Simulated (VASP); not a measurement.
# CuPd (Skaergaardite) (Pm-3m) in VASP: further runs, part 2 of 2

VASP 6.6.1. Earlier steps stand in the parts before.

## Step 3: Relaxation of cell and atoms, BLYP+D3(BJ)

This run uses another cell than the first one, of 13.34 Å³/atom, 1.024 times its volume.

Input file INCAR:

```
SYSTEM = CuPd
AGGAC    = 1.0          
AGGAX    = 1.0          
ALDAC    = 0.0          
ALDAX    = 1.0          
ALGO     = Normal         ! electronic algorithm
EDIFF    = 1E-6           ! SCF threshold, eV
EDIFFG   = -0.005         ! ionic threshold
ENCUT    = 600            ! plane-wave cutoff, eV
GGA      = B5             ! functional
IBRION   = 2              ! ionic algorithm
ISIF     = 3              ! what is computed and relaxed
ISMEAR   = 0              ! smearing method
IVDW     = 12             ! dispersion correction
LASPH    = .True.         ! aspherical terms in the spheres
LCHARG   = .False.        ! write CHGCAR
LREAL    = .False.        ! projectors in reciprocal space
LWAVE    = .False.        ! write WAVECAR
NELM     = 60             ! most SCF steps
NSW      = 80             ! ionic steps
PREC     = Accurate       ! precision mode
SIGMA    = 0.1            ! smearing width, eV
VDW_A1   = 0.4298       
VDW_A2   = 4.2359       
VDW_S6   = 1.0          
VDW_S8   = 2.6996
```

Input file KPOINTS:

```
k-points
0
Gamma
  12 12 12
  0 0 0
```

Input file POSCAR:

```
CuPd
1.0
    2.9880000000      0.0000000000      0.0000000000
    0.0000000000      2.9880000000      0.0000000000
    0.0000000000      0.0000000000      2.9880000000
Cu Pd
1 1
Direct
    0.0000000000      0.0000000000      0.0000000000
    0.5000000000      0.5000000000      0.5000000000
```

Potentials or basis: VASP PAW PBE potentials, release 64 (Cu, Pd).

Command:

```
$ cat potpaw_PBE.64/Cu/POTCAR potpaw_PBE.64/Pd/POTCAR > POTCAR
$ mpirun -np 1 vasp_std > vasp.out
```

OUTCAR:

```text
SYSTEM = CuPd
   EDIFF = 1E-6
   EDIFFG = -0.005
   ENCUT = 600
   GGA = B5
   IBRION = 2
   ISIF = 3
   ISMEAR = 0
   IVDW = 12
   LASPH = .True.
   LREAL = .False.
   NELM = 60
   NSW = 80
   PREC = Accurate
 IVDW          = 12

 ion  position               nearest neighbor table
   1  0.000  0.000  0.000-   2 2.59   2 2.59   2 2.59   2 2.59   2 2.59   2 2.59   2 2.59   2 2.59

   2  0.500  0.500  0.500-   1 2.59   1 2.59   1 2.59   1 2.59   1 2.59   1 2.59   1 2.59   1 2.59

  LATTYP: Found a simple cubic cell.
 ALAT       =     2.9880000000

  Lattice vectors:

 A1 = (   2.9880000000,   0.0000000000,   0.0000000000)
 A2 = (   0.0000000000,   2.9880000000,   0.0000000000)
 A3 = (   0.0000000000,   0.0000000000,   2.9880000000)

Analysis of symmetry for initial positions (statically):
=====================================================================
 Subroutine PRICEL returns:
 Original cell was already a primitive cell.

 Routine SETGRP: Setting up the symmetry group for a
 simple cubic supercell.

 Subroutine GETGRP returns: Found 48 space group operations
 (whereof 48 operations were pure point group operations)
 out of a pool of 48 trial point group operations.

The static configuration has the point symmetry O_h .

Analysis of symmetry for dynamics (positions and initial velocities):
=====================================================================
 Subroutine PRICEL returns:
 Original cell was already a primitive cell.

 Routine SETGRP: Setting up the symmetry group for a
 simple cubic supercell.

 Subroutine GETGRP returns: Found 48 space group operations
 (whereof 48 operations were pure point group operations)
 out of a pool of 48 trial point group operations.

The dynamic configuration has the point symmetry O_h .

 Subroutine INISYM returns: Found 48 space group operations
 (whereof 48 operations are pure point group operations),
 and found     1 'primitive' translations

----------------------------------------------------------------------------------------

                                     Primitive cell

  volume of cell :      26.6773

  direct lattice vectors                    reciprocal lattice vectors
     2.988000000  0.000000000  0.000000000     0.334672021  0.000000000  0.000000000
     0.000000000  2.988000000  0.000000000     0.000000000  0.334672021  0.000000000
     0.000000000  0.000000000  2.988000000     0.000000000  0.000000000  0.334672021

  length of vectors
[... 107 lines left out ...]
   GGA     = B5    functional components
   LHFCALC =     F    Hartree Fock is set to
   AEXX    =    0.0000 exact exchange contribution
   IVDW    =    12    specifies the selected vdW correction
   LEPSILON=     F    determine dielectric tensor
   LRPA    =     F    only Hartree local field effects (RPA)
 conjugate gradient relaxation of ions
 non-spin polarized calculation
 Gauss-broadening in eV      SIGMA  =   0.10
  energy-cutoff  :      600.00
  volume of cell :       26.68
 maximum number of plane-waves:       912
 NGX is ok and might be reduce to    24
   NGX = 11   NGY = 11   NGZ = 11

--------------------------------------- Ionic step        1  -------------------------------------------

 number of electron      21.0000025 magnetization

 Free energy of the ion-electron system (eV)
  ---------------------------------------------------
  ext. energy  EPLUGINS =         0.00000000
  ---------------------------------------------------
  free energy    TOTEN  =        -7.52384718 eV

  energy without entropy =       -7.51732870  energy(sigma->0) =       -7.52058794

------------------------ aborting loop because EDIFF is reached ----------------------------------------

 Edisp (eV)   -2.81759

 E8    (eV) :    -2.0693
[... 71 lines left out ...]
--------------------------------------- Ionic step        3  -------------------------------------------

 number of electron      21.0000024 magnetization

 Free energy of the ion-electron system (eV)
  ---------------------------------------------------
  ext. energy  EPLUGINS =         0.00000000
  ---------------------------------------------------
  free energy    TOTEN  =        -7.47035364 eV

  energy without entropy =       -7.46369550  energy(sigma->0) =       -7.46702457

 E-fermi :   9.1111     XC(G=0): -12.4464

 val. band max:        9.1054989650   @ k =   0.5000   0.4167   0.0000
 cond. band min:       9.1311104481   @ k =   0.4167   0.4167   0.0000
 fundamental gap:      0.0256114831
 Fermi energy:         9.1110871115

 k-point     1 :       0.0000    0.0000    0.0000
  band No.  band energies     occupation
      1       1.3935      2.00000
      2       4.5298      2.00000
      3       4.5298      2.00000
      4       6.6090      2.00000
      5       6.6090      2.00000
      6       6.6090      2.00000
      7       7.9593      2.00000
      8       7.9593      2.00000
      9       8.9963      1.89553
     10       8.9963      1.89553
     11       8.9963      1.89553
     12      18.2766      0.00000
     13      18.2766      0.00000
     14      18.2766      0.00000
[... 377 lines left out ...]
      1       4.1347      2.00000
      2       4.8170      2.00000
      3       5.8140      2.00000
      4       6.0235      2.00000
      5       7.0213      2.00000
      6       7.5104      2.00000
      7       7.7415      2.00000
      8       7.9058      2.00000
      9       8.6884      2.00000
     10       8.7455      2.00000
     11       9.0694      1.44494
     12      11.5866      0.00000
     13      16.6909      0.00000
     14      19.1968      0.00000

 [... further k-points ...]

------------------------ aborting loop because EDIFF is reached ----------------------------------------

 Edisp (eV)   -2.87668

 E8    (eV) :    -2.1131
[... 25 lines left out ...]
  FREE ENERGIE OF THE ION-ELECTRON SYSTEM (eV)
  ---------------------------------------------------
  free  energy   TOTEN  =       -10.3470373740 eV

  energy  without entropy=      -10.3403792287  energy(sigma->0) =      -10.34370830

 reached required accuracy - stopping structural energy minimisation
```

Wall time 62 s (1 thread of Intel Xeon Platinum 8488C (Sapphire Rapids), shared host); peak memory 0.18 GiB.

Results:

- Free energy: -10.3470 eV
- Relaxed volume: 13.08 Å³/atom
- Relaxed cell: a = 2.968 Å, b = 2.968 Å, c = 2.968 Å, α = 90.00°, β = 90.00°, γ = 90.00°
- Space group after relaxing (to 0.05 Å): Pm-3m (No. 221)
- Energy gained by relaxing: 2.8 meV/atom
- Ionic steps: 3
- Pressure after relaxing: 0.0 GPa
- Dispersion energy per atom: -1.438 eV

The path:
| step | energy change (eV) | largest force (eV/Å) | pressure (GPa) | volume (Å³) |
| --- | --- | --- | --- | --- |
| 1 | 0.0000 | 0.0000 | -3.40 | 26.68 |
| 2 | 0.0011 | 0.0000 | 3.90 | 25.60 |
| 3 | -0.0056 | 0.0000 | -0.01 | 26.16 |

Final structure:
```
Cu Pd
1.0
     2.96845    0.00000    0.00000
     0.00000    2.96845    0.00000
     0.00000    0.00000    2.96845
Cu Pd
1 1
Cartesian
  0.0000 0.0000 0.0000
  1.4842 1.4842 1.4842
```

Caveat: the PAW data sets were made with another functional, which shifts forces and pressure a little; pairwise dispersion overbinds metals, which lowers pressure and volume.
